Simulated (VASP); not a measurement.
# AlIr (Pm-3m) in VASP: further runs

Runs on AlIr. Level: PBEsol. Tasks: single point.

Everything below comes from runs of VASP 6.6.1. Logs are shortened: lines on timing, memory, paths and dates and some standing lists are left out, and cuts for length are marked.

### 1 The cell of the first run

Symmetry: Pm-3m, No. 221, cubic system. Conventional cell: a = 2.995 Å, b = 2.995 Å, c = 2.995 Å, α = 90.00°, β = 90.00°, γ = 90.00°. Within 3.4 Å of Al (site symmetry m-3m) lie 8 Ir at 2.59 Å and 6 Al at 2.99 Å. Within 3.4 Å of Ir (site symmetry m-3m) lie 8 Al at 2.59 Å and 6 Ir at 2.99 Å.

### 2 Single point, PBEsol

File INCAR:

```
SYSTEM = AlIr
  PREC = Accurate
  ENCUT = 520
  EDIFF = 1E-6
  ISMEAR = -1
  SIGMA = 0.1
  LREAL = .False.
  LASPH = .True.
  NELM = 100
  ALGO = Normal
  ISIF = 2
  LWAVE = .False.
  LCHARG = .False.
  GGA = PS
  NBANDS = 13
```

File KPOINTS:

```
regular mesh
0
Gamma
  9 9 9
  0 0 0
```

File POSCAR:

```
AlIr
1.0
    2.9945548500      0.0000000000      0.0000000000
    0.0000000000      2.9945548500      0.0000000000
    0.0000000000      0.0000000000      2.9945548500
Al Ir
1 1
Direct
    0.0000000000      0.0000000000      0.0000000000
    0.5000000000      0.5000000000      0.5000000000
```

Potentials or basis: VASP PAW PBE potentials, release 64 (Al, Ir).

On the command line:

```
> cat potpaw_PBE.64/Al/POTCAR potpaw_PBE.64/Ir/POTCAR > POTCAR
> mpirun -np 1 vasp_std > vasp.out
```

OUTCAR:

```text
SYSTEM = AlIr
   PREC = Accurate
   ENCUT = 520
   EDIFF = 1E-6
   ISMEAR = -1
   LREAL = .False.
   LASPH = .True.
   NELM = 100
   ISIF = 2
   GGA = PS

 ion  position               nearest neighbor table
   1  0.000  0.000  0.000-   2 2.59   2 2.59   2 2.59   2 2.59   2 2.59   2 2.59   2 2.59   2 2.59

   2  0.500  0.500  0.500-   1 2.59   1 2.59   1 2.59   1 2.59   1 2.59   1 2.59   1 2.59   1 2.59

  LATTYP: Found a simple cubic cell.
 ALAT       =     2.9945548500

  Lattice vectors:

 A1 = (   2.9945548500,   0.0000000000,   0.0000000000)
 A2 = (   0.0000000000,   2.9945548500,   0.0000000000)
 A3 = (   0.0000000000,   0.0000000000,   2.9945548500)

Analysis of symmetry for initial positions (statically):
=====================================================================
 Subroutine PRICEL returns:
 Original cell was already a primitive cell.

 Routine SETGRP: Setting up the symmetry group for a
 simple cubic supercell.

 Subroutine GETGRP returns: Found 48 space group operations
 (whereof 48 operations were pure point group operations)
 out of a pool of 48 trial point group operations.

The static configuration has the point symmetry O_h .

Analysis of symmetry for dynamics (positions and initial velocities):
=====================================================================
 Subroutine PRICEL returns:
 Original cell was already a primitive cell.

 Routine SETGRP: Setting up the symmetry group for a
 simple cubic supercell.

 Subroutine GETGRP returns: Found 48 space group operations
 (whereof 48 operations were pure point group operations)
 out of a pool of 48 trial point group operations.

The dynamic configuration has the point symmetry O_h .

 Subroutine INISYM returns: Found 48 space group operations
 (whereof 48 operations are pure point group operations),
 and found     1 'primitive' translations

----------------------------------------------------------------------------------------

                                     Primitive cell

  volume of cell :      26.8532

  direct lattice vectors                    reciprocal lattice vectors
     2.994554850  0.000000000  0.000000000     0.333939450  0.000000000  0.000000000
     0.000000000  2.994554850  0.000000000     0.000000000  0.333939450  0.000000000
     0.000000000  0.000000000  2.994554850     0.000000000  0.000000000  0.333939450

  length of vectors
     2.994554850  2.994554850  2.994554850     0.333939450  0.333939450  0.333939450

  position of ions in fractional coordinates (direct lattice)
     0.000000000  0.000000000  0.000000000
     0.500000000  0.500000000  0.500000000

  ion indices of the primitive-cell ions
   primitive index   ion index
                 1           1
                 2           2

----------------------------------------------------------------------------------------

 KPOINTS: regular mesh

Automatic generation of k-mesh.
 Grid dimensions read from file:
 generate k-points for:    9    9    9

 Generating k-lattice:

  Cartesian coordinates                     Fractional coordinates (reciprocal lattice)
     0.037104383  0.000000000  0.000000000     0.111111111  0.000000000  0.000000000
     0.000000000  0.037104383  0.000000000     0.000000000  0.111111111  0.000000000
     0.000000000  0.000000000  0.037104383     0.000000000  0.000000000  0.111111111

  Length of vectors
     0.037104383  0.037104383  0.037104383

  Shift w.r.t. Gamma in fractional coordinates (k-lattice)
     0.000000000  0.000000000  0.000000000

 Subroutine IBZKPT returns following result:
 ===========================================

 Found     35 irreducible k-points:

 Following reciprocal coordinates:
            Coordinates               Weight
  0.000000  0.000000  0.000000      1.000000
  0.111111  0.000000  0.000000      6.000000
  0.222222  0.000000  0.000000      6.000000
  0.333333  0.000000  0.000000      6.000000
  0.444444  0.000000  0.000000      6.000000
  0.111111  0.111111  0.000000     12.000000
[... 16 lines left out ...]
  0.333333  0.333333  0.111111     24.000000
  0.444444  0.333333  0.111111     48.000000
 [... further k-points ...]
   k-points           NKPTS =     35   k-points in BZ     NKDIM =     35   number of bands    NBANDS=     13
   number of dos      NEDOS =    301   number of ions     NIONS =      2
   total plane-waves  NPLWV =  13824
   dimension x,y,z NGX =    24 NGY =   24 NGZ =   24
   dimension x,y,z NGXF=    48 NGYF=   48 NGZF=   48
   ions per type =               1   1
   NGX,Y,Z   is equivalent  to a cutoff of  13.32, 13.32, 13.32 a.u.
   NGXF,Y,Z  is equivalent  to a cutoff of  26.65, 26.65, 26.65 a.u.
 SYSTEM =  AlIr
   PREC   = accura    normal or accurate (medium, high low for compatibility)
   ISTART =      0    job   : 0-new  1-cont  2-samecut
   ICHARG =      2    charge: 1-file 2-atom 10-const
   ISPIN  =      1    spin polarized calculation?
   LNONCOLLINEAR =      F non collinear calculations
   LSORBIT =      F    spin-orbit coupling
   LASPH  =      T    aspherical Exc in radial PAW
   ENCUT  =  520.0 eV  38.22 Ry    6.18 a.u.   5.57  5.57  5.57*2*pi/ulx,y,z
   NELM   =    100;   NELMIN=  2; NELMDL= -5     # of ELM steps
   EDIFF  = 0.1E-05   stopping-criterion for ELM
   LREAL  =      F    real-space projection
   EDIFFG = 0.1E-04   stopping-criterion for IOM
   NSW    =      0    number of steps for IOM
   IBRION =     -1    ionic relax: 0-MD 1-quasi-New 2-CG
   NFREE  =      0    steps in history (QN), initial steepest desc. (CG)
   ISIF   =      2    stress and relaxation
   ISYM   =      2    0-nonsym 1-usesym 2-fastsym
   POTIM  = 0.5000    time-step for ionic-motion
   TEBEG  =    0.0;   TEEND  =   0.0 temperature during run
   PSTRESS=    0.0 pullay stress
   NELECT =      12.0000    total number of electrons
   NUPDOWN=      -1.0000    fix difference up-down
   EMIN   =  10.00;   EMAX   =-10.00  energy-range for DOS
   EFERMI =   0.00;   METHOD = LEGACY
   ISMEAR =    -1;   SIGMA  =   0.10  broadening in eV -4-tet -1-fermi 0-gaus
   EFERMI_NEDOS =   21; number of points for ismear=-14 and -15
   IALGO  =     38    algorithm
   IMIX   =      4    mixing-type and parameters
     AMIX     =   0.40;   BMIX     =  1.00
     AMIX_MAG =   1.60;   BMIX_MAG =  1.00
  volume/ion in A,a.u.               =      13.43        90.61
  Fermi-wavevector in a.u.,A,eV,Ry     =   1.251612  2.365203 21.313962  1.566532
  Thomas-Fermi vector in A             =   2.385551
   LORBIT       =      0    0 simple, 1 ext, 2 COOP (PROOUT), +10 PAW based schemes
   GGA     = PS    functional components
   LHFCALC =     F    Hartree Fock is set to
   AEXX    =    0.0000 exact exchange contribution
   IVDW    =     0    specifies the selected vdW correction
   LEPSILON=     F    determine dielectric tensor
   LRPA    =     F    only Hartree local field effects (RPA)
 non-spin polarized calculation
  energy-cutoff  :      520.00
  volume of cell :       26.85
 maximum number of plane-waves:       739
 NGX is ok and might be reduce to    24
   NGX = 11   NGY = 11   NGZ = 11

 number of electron      12.0000000 magnetization

 Free energy of the ion-electron system (eV)
  ---------------------------------------------------
  ext. energy  EPLUGINS =         0.00000000
  ---------------------------------------------------
  free energy    TOTEN  =       -15.80847108 eV

  energy without entropy =      -15.79319272  energy(sigma->0) =      -15.80083190

 E-fermi :  10.6647     XC(G=0): -12.7295

 val. band max:       10.6466778439   @ k =   0.4444   0.4444   0.0000
 cond. band min:      10.7865464025   @ k =   0.4444   0.4444   0.1111
 fundamental gap:      0.1398685586
 Fermi energy:        10.6646696391

 k-point     1 :       0.0000    0.0000    0.0000
  band No.  band energies     occupation
      1      -1.5500      2.00000
      2       4.8863      2.00000
      3       4.8863      2.00000
      4       8.9545      2.00000
      5       8.9545      2.00000
      6       8.9545      2.00000
      7      15.0120      0.00000
      8      15.0120      0.00000
      9      15.0120      0.00000
     10      20.6256      0.00000
     11      20.6256      0.00000
     12      22.2661      0.00000
     13      29.1484      0.00000

 k-point     2 :       0.1111    0.0000    0.0000
  band No.  band energies     occupation
      1      -1.3019      2.00000
      2       4.9675      2.00000
      3       4.9801      2.00000
      4       8.6451      2.00000
      5       8.6451      2.00000
      6       8.9864      2.00000
      7      13.9101      0.00000
      8      15.5040      0.00000
      9      15.5040      0.00000
     10      20.0215      0.00000
     11      21.1658      0.00000
     12      23.3466      0.00000
     13      28.3567      0.00000

 k-point     3 :       0.2222    0.0000    0.0000
  band No.  band energies     occupation
      1      -0.5871      2.00000
      2       5.0906      2.00000
      3       5.1842      2.00000
      4       7.9969      2.00000
      5       7.9969      2.00000
      6       9.0684      2.00000
      7      12.1702      0.00000
      8      16.6964      0.00000
      9      16.6964      0.00000
     10      18.7389      0.00000
     11      21.5935      0.00000
     12      26.2055      0.00000
     13      26.4557      0.00000
[... 305 lines left out ...]
 k-point    23 :       0.3333    0.3333    0.1111
  band No.  band energies     occupation
      1       2.2753      2.00000
      2       4.6491      2.00000
      3       6.1876      2.00000
      4       6.8181      2.00000
      5       7.6682      2.00000
      6       7.8891      2.00000
      7      12.0554      0.00000
      8      14.0561      0.00000
      9      17.6465      0.00000
     10      18.5482      0.00000
     11      22.4946      0.00000
     12      23.7936      0.00000
     13      23.8405      0.00000

 k-point    24 :       0.4444    0.3333    0.1111
  band No.  band energies     occupation
      1       2.8635      2.00000
      2       4.4143      2.00000
      3       6.1680      2.00000
      4       6.6776      2.00000
      5       7.8824      2.00000
      6       8.4295      2.00000
      7      11.1560      0.01458
      8      14.3917      0.00000
      9      16.4587      0.00000
     10      18.9273      0.00000
     11      22.1753      0.00000
     12      22.7269      0.00000
     13      25.4587      0.00000

 [... further k-points ...]

------------------------ aborting loop because EDIFF is reached ----------------------------------------

  FORCE on cell =-STRESS in cart. coord.  units (eV):
  Direction    XX          YY          ZZ          XY          YZ          ZX
  --------------------------------------------------------------------------------------
  -------------------------------------------------------------------------------------
  Total       -0.1594551     -0.1594551     -0.1594551     -0.0000000      0.0000000     -0.0000000
  in kB       -9.5137575     -9.5137575     -9.5137575     -0.0000000      0.0000000     -0.0000000
  external PRESSURE =      -9.5137575 kB  Pullay stress =       0.0000000 kB

 VOLUME and BASIS-vectors are now :
 -----------------------------------------------------------------------------
  energy-cutoff  :      520.00
  volume of cell :       26.85
      direct lattice vectors                 reciprocal lattice vectors
     2.994554850  0.000000000  0.000000000     0.333939450  0.000000000  0.000000000
     0.000000000  2.994554850  0.000000000     0.000000000  0.333939450  0.000000000
     0.000000000  0.000000000  2.994554850     0.000000000  0.000000000  0.333939450

 POSITION                                       TOTAL-FORCE (eV/Angst)
 -----------------------------------------------------------------------------------
      0.00000      0.00000      0.00000         0.000000      0.000000      0.000000
      1.49728      1.49728      1.49728         0.000000      0.000000      0.000000
 -----------------------------------------------------------------------------------
    total drift:                                0.000000     -0.000000     -0.000000

  FREE ENERGIE OF THE ION-ELECTRON SYSTEM (eV)
  ---------------------------------------------------
  free  energy   TOTEN  =       -15.8084710777 eV

  energy  without entropy=      -15.7931927171  energy(sigma->0) =      -15.80083190
```

It took 5.7 s on 1 thread of Intel Xeon Platinum 8375C at 2.90GHz (Ice Lake), shared host; peak memory 0.14 GiB.

What came out:

```
Free energy            : -15.8085 eV
Pressure               : -1.0 GPa
Band gap on the k mesh : zero (band 6 reaches 11.46 eV, above the bottom of band 7 at 10.65 eV)
```

Levels at points of the mesh, in eV from the Fermi level:
```csv
k point,band 3,band 4,band 5,band 6,band 7,band 8,band 9,band 10
"(0.00, 0.00, 0.00)",-5.78,-1.71,-1.71,-1.71,4.35,4.35,4.35,9.96
```

Caveat: the PAW data sets were made with another functional, which shifts forces and pressure a little; spin-orbit coupling is left out, which moves the levels of the heavy elements.

### 3 Single point, PBEsol

File INCAR:

```
PREC = Accurate
ENCUT = 520
EDIFF = 1E-7
ISMEAR = -1
SIGMA = 0.1
LREAL = F
LASPH = T
NELM = 80
ALGO = Normal
ISIF = 2
LWAVE = F
LCHARG = F
GGA = PS
NBANDS = 13
```

File KPOINTS:

```
regular mesh
0
Gamma
  9 9 9
```

POSCAR is that of step 2.

Potentials or basis: VASP PAW PBE potentials, release 64 (Al, Ir).

On the command line:

```
> cat potpaw_PBE.64/Al/POTCAR potpaw_PBE.64/Ir/POTCAR > POTCAR
> mpirun -np 1 vasp_std > vasp.out
```

It took 7.1 s on 1 thread of Intel Xeon Platinum 8375C at 2.90GHz (Ice Lake), shared host; peak memory 0.15 GiB.

The run converged. Its results:

```
Free energy            : -15.8085 eV
Pressure               : -1.0 GPa
Band gap on the k mesh : zero (band 6 reaches 11.46 eV, above the bottom of band 7 at 10.65 eV)
```

Levels at points of the mesh, in eV from the Fermi level:
```
           k point  band 2  band 3  band 4  band 5  band 6  band 7  band 8  band 9  band 10  band 11
(0.00, 0.00, 0.00)   -5.78   -5.78   -1.71   -1.71   -1.71    4.35    4.35    4.35     9.96     9.96
```

Caveat: the PAW data sets were made with another functional, which shifts forces and pressure a little; spin-orbit coupling is left out, which moves the levels of the heavy elements.
